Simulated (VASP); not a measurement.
# BiBrO (mix) (P4/nmm) in VASP: further runs

The runs below take BiBrO (mix) through single point, relaxation of cell and atoms, with PBEsol.

All numbers are computed with VASP 6.6.1; they aren't measurements. Logs are shortened: lines on timing, memory, paths and dates and some standing lists are left out, and cuts for length are marked.

### Step 1. The cell of the first run

The structure is tetragonal, space group P4/nmm (No. 129). The conventional cell has a = 3.906 Å, b = 3.906 Å, c = 8.293 Å, α = 90.00°, β = 90.00°, γ = 90.00°. Bi (site symmetry 4mm) has 4 O at 2.32 Å within 3.1 Å. Within 4.2 Å of Br (site symmetry 4mm) lie 5 Bi at 3.16 to 4.05 Å and 4 O at 3.41 Å and 8 Br at 3.86 to 3.91 Å. O (site symmetry -4m2) has 4 Bi at 2.32 Å and 4 O at 2.76 Å within 3.1 Å.

### Step 2. Single point, PBEsol

INCAR reads:

```
SYSTEM = BiBrO
PREC     = Accurate       ! precision mode
ENCUT    = 520            ! plane-wave cutoff, eV
EDIFF    = 1E-6           ! SCF threshold, eV
ISMEAR   = 0              ! smearing method
SIGMA    = 0.02           ! smearing width, eV
LREAL    = .False.        ! projectors in reciprocal space
LASPH    = .True.         ! aspherical terms in the spheres
NELM     = 100            ! most SCF steps
ALGO     = Normal         ! electronic algorithm
ISIF     = 2              ! what is computed and relaxed
LWAVE    = .False.        ! write WAVECAR
LCHARG   = .False.        ! write CHGCAR
GGA      = PS             ! functional
NBANDS   = 37             ! bands
```

KPOINTS reads:

```
Automatic mesh
0
Gamma
  8 8 4
  0 0 0
```

POSCAR reads:

```
BiBrO
1.0
    3.9056217252      0.0000000000      0.0000000000
    0.0000000000      3.9056217252      0.0000000000
    0.0000000000      0.0000000000      8.2927534220
Bi Br O
2 2 2
Direct
    0.0000000000      0.5000000000      0.1511888517
    0.5000000000      0.0000000000      0.8488111483
    0.0000000000      0.5000000000      0.6625212732
    0.5000000000      0.0000000000      0.3374787268
    0.0000000000      0.0000000000      0.0000000000
    0.5000000000      0.5000000000      0.0000000000
```

Potentials or basis: VASP PAW PBE potentials, release 64 (Bi_d, Br, O).

Launch:

```bash
cat potpaw_PBE.64/Bi_d/POTCAR potpaw_PBE.64/Br/POTCAR potpaw_PBE.64/O/POTCAR > POTCAR
mpirun -np 1 vasp_std > vasp.out
```

OUTCAR:

```text
SYSTEM = BiBrO
   PREC = Accurate
   ENCUT = 520
   EDIFF = 1E-6
   ISMEAR = 0
   LREAL = .False.
   LASPH = .True.
   NELM = 100
   ISIF = 2
   GGA = PS

 ion  position               nearest neighbor table
   1  0.000  0.500  0.151-   5 2.32   6 2.32   5 2.32   6 2.32   4 3.16   4 3.16   4 3.16   4 3.16
                             2 3.73   2 3.73   2 3.73   2 3.73
   2  0.500  0.000  0.849-   5 2.32   6 2.32   6 2.32   5 2.32   3 3.16   3 3.16   3 3.16   3 3.16
                             1 3.73   1 3.73   1 3.73   1 3.73
   3  0.000  0.500  0.663-   2 3.16   2 3.16   2 3.16   2 3.16
   4  0.500  0.000  0.337-   1 3.16   1 3.16   1 3.16   1 3.16
   5  0.000  0.000  0.000-   1 2.32   2 2.32   1 2.32   2 2.32
   6  0.500  0.500  0.000-   1 2.32   2 2.32   2 2.32   1 2.32

  LATTYP: Found a simple tetragonal cell.
 ALAT       =     3.9056217252
 C/A-ratio  =     2.1232863819

  Lattice vectors:

 A1 = (   3.9056217252,   0.0000000000,   0.0000000000)
 A2 = (   0.0000000000,   3.9056217252,   0.0000000000)
 A3 = (   0.0000000000,   0.0000000000,   8.2927534220)

Analysis of symmetry for initial positions (statically):
=====================================================================
 Subroutine PRICEL returns:
 Original cell was already a primitive cell.

 Routine SETGRP: Setting up the symmetry group for a
 simple tetragonal supercell.

 Subroutine GETGRP returns: Found 16 space group operations
 (whereof  8 operations were pure point group operations)
 out of a pool of 16 trial point group operations.

The static configuration has the point symmetry D_2d.
 The point group associated with its full space group is D_4h.

Analysis of symmetry for dynamics (positions and initial velocities):
=====================================================================
 Subroutine PRICEL returns:
 Original cell was already a primitive cell.

 Routine SETGRP: Setting up the symmetry group for a
 simple tetragonal supercell.

 Subroutine GETGRP returns: Found 16 space group operations
 (whereof  8 operations were pure point group operations)
 out of a pool of 16 trial point group operations.

The dynamic configuration has the point symmetry D_2d.
 The point group associated with its full space group is D_4h.

 Subroutine INISYM returns: Found 16 space group operations
 (whereof  8 operations are pure point group operations),
 and found     1 'primitive' translations

----------------------------------------------------------------------------------------

                                     Primitive cell

  volume of cell :     126.4967

  direct lattice vectors                    reciprocal lattice vectors
     3.905621725  0.000000000  0.000000000     0.256041181  0.000000000  0.000000000
     0.000000000  3.905621725  0.000000000     0.000000000  0.256041181  0.000000000
     0.000000000  0.000000000  8.292753422     0.000000000  0.000000000  0.120587210

  length of vectors
     3.905621725  3.905621725  8.292753422     0.256041181  0.256041181  0.120587210

  position of ions in fractional coordinates (direct lattice)
     0.000000000  0.500000000  0.151188852
     0.500000000  0.000000000  0.848811148
     0.000000000  0.500000000  0.662521273
     0.500000000  0.000000000  0.337478727
     0.000000000  0.000000000  0.000000000
     0.500000000  0.500000000  0.000000000

  ion indices of the primitive-cell ions
   primitive index   ion index
                 1           1
                 2           2
                 3           3
                 4           4
                 5           5
                 6           6

----------------------------------------------------------------------------------------

 KPOINTS: Automatic mesh

Automatic generation of k-mesh.
 Grid dimensions read from file:
 generate k-points for:    8    8    4

 Generating k-lattice:

  Cartesian coordinates                     Fractional coordinates (reciprocal lattice)
     0.032005148  0.000000000  0.000000000     0.125000000  0.000000000  0.000000000
     0.000000000  0.032005148  0.000000000     0.000000000  0.125000000  0.000000000
     0.000000000  0.000000000  0.030146803     0.000000000  0.000000000  0.250000000

  Length of vectors
     0.032005148  0.032005148  0.030146803

  Shift w.r.t. Gamma in fractional coordinates (k-lattice)
     0.000000000  0.000000000  0.000000000

 Subroutine IBZKPT returns following result:
 ===========================================

 Found     45 irreducible k-points:

 Following reciprocal coordinates:
            Coordinates               Weight
  0.000000  0.000000  0.000000      1.000000
  0.125000  0.000000  0.000000      4.000000
  0.250000  0.000000  0.000000      4.000000
  0.375000  0.000000  0.000000      4.000000
  0.500000  0.000000  0.000000      2.000000
  0.125000  0.125000  0.000000      4.000000
[... 16 lines left out ...]
  0.375000  0.125000  0.250000     16.000000
  0.500000  0.125000  0.250000      8.000000
 [... further k-points ...]
   k-points           NKPTS =     45   k-points in BZ     NKDIM =     45   number of bands    NBANDS=     37
   number of dos      NEDOS =    301   number of ions     NIONS =      6
   total plane-waves  NPLWV =  57600
   dimension x,y,z NGX =    30 NGY =   30 NGZ =   64
   dimension x,y,z NGXF=    60 NGYF=   60 NGZF=  128
   ions per type =               2   2   2
   NGX,Y,Z   is equivalent  to a cutoff of  12.77, 12.77, 12.83 a.u.
   NGXF,Y,Z  is equivalent  to a cutoff of  25.54, 25.54, 25.66 a.u.
 SYSTEM =  BiBrO
   PREC   = accura    normal or accurate (medium, high low for compatibility)
   ISTART =      0    job   : 0-new  1-cont  2-samecut
   ICHARG =      2    charge: 1-file 2-atom 10-const
   ISPIN  =      1    spin polarized calculation?
   LNONCOLLINEAR =      F non collinear calculations
   LSORBIT =      F    spin-orbit coupling
   LASPH  =      T    aspherical Exc in radial PAW
   ENCUT  =  520.0 eV  38.22 Ry    6.18 a.u.   7.26  7.26 15.42*2*pi/ulx,y,z
   NELM   =    100;   NELMIN=  2; NELMDL= -5     # of ELM steps
   EDIFF  = 0.1E-05   stopping-criterion for ELM
   LREAL  =      F    real-space projection
   EDIFFG = 0.1E-04   stopping-criterion for IOM
   NSW    =      0    number of steps for IOM
   IBRION =     -1    ionic relax: 0-MD 1-quasi-New 2-CG
   NFREE  =      0    steps in history (QN), initial steepest desc. (CG)
   ISIF   =      2    stress and relaxation
   ISYM   =      2    0-nonsym 1-usesym 2-fastsym
   POTIM  = 0.5000    time-step for ionic-motion
   TEBEG  =    0.0;   TEEND  =   0.0 temperature during run
   PSTRESS=    0.0 pullay stress
   NELECT =      56.0000    total number of electrons
   NUPDOWN=      -1.0000    fix difference up-down
   EMIN   =  10.00;   EMAX   =-10.00  energy-range for DOS
   EFERMI =   0.00;   METHOD = LEGACY
   ISMEAR =     0;   SIGMA  =   0.02  broadening in eV -4-tet -1-fermi 0-gaus
   EFERMI_NEDOS =   21; number of points for ismear=-14 and -15
   IALGO  =     38    algorithm
   IMIX   =      4    mixing-type and parameters
     AMIX     =   0.40;   BMIX     =  1.00
     AMIX_MAG =   1.60;   BMIX_MAG =  1.00
  volume/ion in A,a.u.               =      21.08       142.27
  Fermi-wavevector in a.u.,A,eV,Ry     =   1.247703  2.357816 21.181035  1.556762
  Thomas-Fermi vector in A             =   2.381823
   LORBIT       =      0    0 simple, 1 ext, 2 COOP (PROOUT), +10 PAW based schemes
   GGA     = PS    functional components
   LHFCALC =     F    Hartree Fock is set to
   AEXX    =    0.0000 exact exchange contribution
   IVDW    =     0    specifies the selected vdW correction
   LEPSILON=     F    determine dielectric tensor
   LRPA    =     F    only Hartree local field effects (RPA)
 non-spin polarized calculation
 Gauss-broadening in eV      SIGMA  =   0.02
  energy-cutoff  :      520.00
  volume of cell :      126.50
 maximum number of plane-waves:      3444
 NGX is ok and might be reduce to    30
   NGX = 15   NGY = 15   NGZ = 31

 number of electron      56.0000003 magnetization

 Free energy of the ion-electron system (eV)
  ---------------------------------------------------
  ext. energy  EPLUGINS =         0.00000000
  ---------------------------------------------------
  free energy    TOTEN  =       -29.79715156 eV

  energy without entropy =      -29.79715156  energy(sigma->0) =      -29.79715156

 E-fermi :   4.0633     XC(G=0): -10.1087

 val. band max:        3.8878066410   @ k =   0.3750   0.0000   0.5000
 cond. band min:       6.0118145183   @ k =   0.0000   0.0000   0.5000
 fundamental gap:      2.1240078774
 Fermi energy:         4.0633317727

 k-point     1 :       0.0000    0.0000    0.0000
  band No.  band energies     occupation
      1     -18.2250      2.00000
      2     -18.0304      2.00000
      3     -18.0304      2.00000
      4     -18.0227      2.00000
      5     -18.0168      2.00000
      6     -17.9891      2.00000
[... 29 lines left out ...]
     36      11.9434      0.00000
     37      12.0090      0.00000

 k-point     2 :       0.1250    0.0000    0.0000
  band No.  band energies     occupation
      1     -18.2201      2.00000
      2     -18.0304      2.00000
      3     -18.0290      2.00000
      4     -18.0156      2.00000
      5     -18.0140      2.00000
      6     -17.9882      2.00000
[... 29 lines left out ...]
     36      12.1384      0.00000
     37      12.2911      0.00000

 k-point     3 :       0.2500    0.0000    0.0000
  band No.  band energies     occupation
      1     -18.2081      2.00000
      2     -18.0461      2.00000
      3     -18.0273      2.00000
      4     -18.0251      2.00000
      5     -17.9981      2.00000
      6     -17.9970      2.00000
[... 29 lines left out ...]
     36      12.5663      0.00000
     37      13.0216      0.00000

 k-point     4 :       0.3750    0.0000    0.0000
  band No.  band energies     occupation
      1     -18.1896      2.00000
      2     -18.1072      2.00000
      3     -18.0206      2.00000
      4     -18.0197      2.00000
      5     -18.0045      2.00000
      6     -18.0024      2.00000
[... 29 lines left out ...]
     36      12.8020      0.00000
     37      12.9070      0.00000
[... 683 lines left out ...]
      1     -18.2075      2.00000
      2     -18.0633      2.00000
      3     -18.0234      2.00000
      4     -18.0204      2.00000
      5     -17.9978      2.00000
      6     -17.9948      2.00000
[... 29 lines left out ...]
     36      12.6967      0.00000
     37      13.1953      0.00000

 k-point    23 :       0.3750    0.1250    0.2500
  band No.  band energies     occupation
      1     -18.1935      2.00000
      2     -18.1209      2.00000
      3     -18.0161      2.00000
      4     -18.0133      2.00000
      5     -18.0004      2.00000
      6     -17.9950      2.00000
[... 29 lines left out ...]
     36      12.8922      0.00000
     37      13.1517      0.00000

 k-point    24 :       0.5000    0.1250    0.2500
  band No.  band energies     occupation
      1     -18.1664      2.00000
      2     -18.1664      2.00000
      3     -18.0071      2.00000
      4     -18.0071      2.00000
      5     -18.0062      2.00000
      6     -18.0062      2.00000
[... 29 lines left out ...]
     36      12.6461      0.00000
     37      13.1627      0.00000

 [... further k-points ...]

------------------------ aborting loop because EDIFF is reached ----------------------------------------

  FORCE on cell =-STRESS in cart. coord.  units (eV):
  Direction    XX          YY          ZZ          XY          YZ          ZX
  --------------------------------------------------------------------------------------
  -------------------------------------------------------------------------------------
  Total        0.0766607      0.0766607      0.0813552      0.0000000      0.0000000      0.0000000
  in kB        0.9709668      0.9709668      1.0304264      0.0000000      0.0000000      0.0000000
  external PRESSURE =       0.9907867 kB  Pullay stress =       0.0000000 kB

 VOLUME and BASIS-vectors are now :
 -----------------------------------------------------------------------------
  energy-cutoff  :      520.00
  volume of cell :      126.50
      direct lattice vectors                 reciprocal lattice vectors
     3.905621725  0.000000000  0.000000000     0.256041181  0.000000000  0.000000000
     0.000000000  3.905621725  0.000000000     0.000000000  0.256041181  0.000000000
     0.000000000  0.000000000  8.292753422     0.000000000  0.000000000  0.120587210

 POSITION                                       TOTAL-FORCE (eV/Angst)
 -----------------------------------------------------------------------------------
      0.00000      1.95281      1.25377         0.000000      0.000000      0.049664
      1.95281      0.00000      7.03898        -0.000000     -0.000000     -0.049664
      0.00000      1.95281      5.49413         0.000000      0.000000     -0.003747
      1.95281      0.00000      2.79863         0.000000     -0.000000      0.003747
      0.00000      0.00000      0.00000         0.000000      0.000000      0.000000
      1.95281      1.95281      0.00000        -0.000000     -0.000000      0.000000
 -----------------------------------------------------------------------------------
    total drift:                                0.000000      0.000000      0.000000

  FREE ENERGIE OF THE ION-ELECTRON SYSTEM (eV)
  ---------------------------------------------------
  free  energy   TOTEN  =       -29.7971515634 eV

  energy  without entropy=      -29.7971515634  energy(sigma->0) =      -29.79715156
```

Run time: 2 min. Hardware: 1 thread of Intel Xeon 6975P-C (Granite Rapids), shared host; peak memory 0.33 GiB.

Results:

- Free energy: -29.7972 eV
- Pressure: 0.1 GPa
- Largest force: 0.050 eV/Å
- Band gap on the k mesh: 2.12 eV, indirect (least direct gap 2.35 eV)

Forces on the atoms (eV/Å):
```
Bi   0.000  0.000  0.050
Bi   0.000  0.000 -0.050
Br   0.000  0.000 -0.004
Br   0.000  0.000  0.004
O    0.000  0.000  0.000
O    0.000  0.000  0.000
```

Levels at points of the mesh, in eV from the valence-band top:
| k point | band 24 | band 25 | band 26 | band 27 | band 28 | band 29 | band 30 | band 31 | band 32 | band 33 |
| --- | --- | --- | --- | --- | --- | --- | --- | --- | --- | --- |
| (0.00, 0.00, 0.00) | -0.98 | -0.98 | -0.87 | -0.87 | -0.72 | 2.30 | 3.13 | 4.94 | 4.94 | 6.63 |
| (0.50, 0.00, 0.00) | -1.03 | -0.55 | -0.55 | -0.14 | -0.14 | 4.28 | 4.28 | 4.87 | 4.87 | 5.44 |
| (0.50, 0.50, 0.00) | -1.25 | -0.95 | -0.95 | -0.81 | -0.81 | 3.37 | 3.37 | 5.04 | 5.04 | 6.31 |
| (0.00, 0.00, 0.50) | -1.19 | -0.96 | -0.57 | -0.57 | -0.22 | 2.12 | 2.49 | 4.79 | 4.79 | 6.72 |
| (0.50, 0.00, 0.50) | -0.87 | -0.56 | -0.56 | -0.12 | -0.12 | 4.13 | 4.13 | 4.90 | 4.90 | 5.34 |
| (0.50, 0.50, 0.50) | -1.82 | -1.07 | -1.07 | -0.95 | -0.95 | 3.96 | 3.96 | 5.26 | 5.26 | 5.72 |

Caveat: the PAW data sets were made with another functional, which shifts forces and pressure a little; spin-orbit coupling is left out, which moves the levels of the heavy elements.

[end of part 1 of 2]
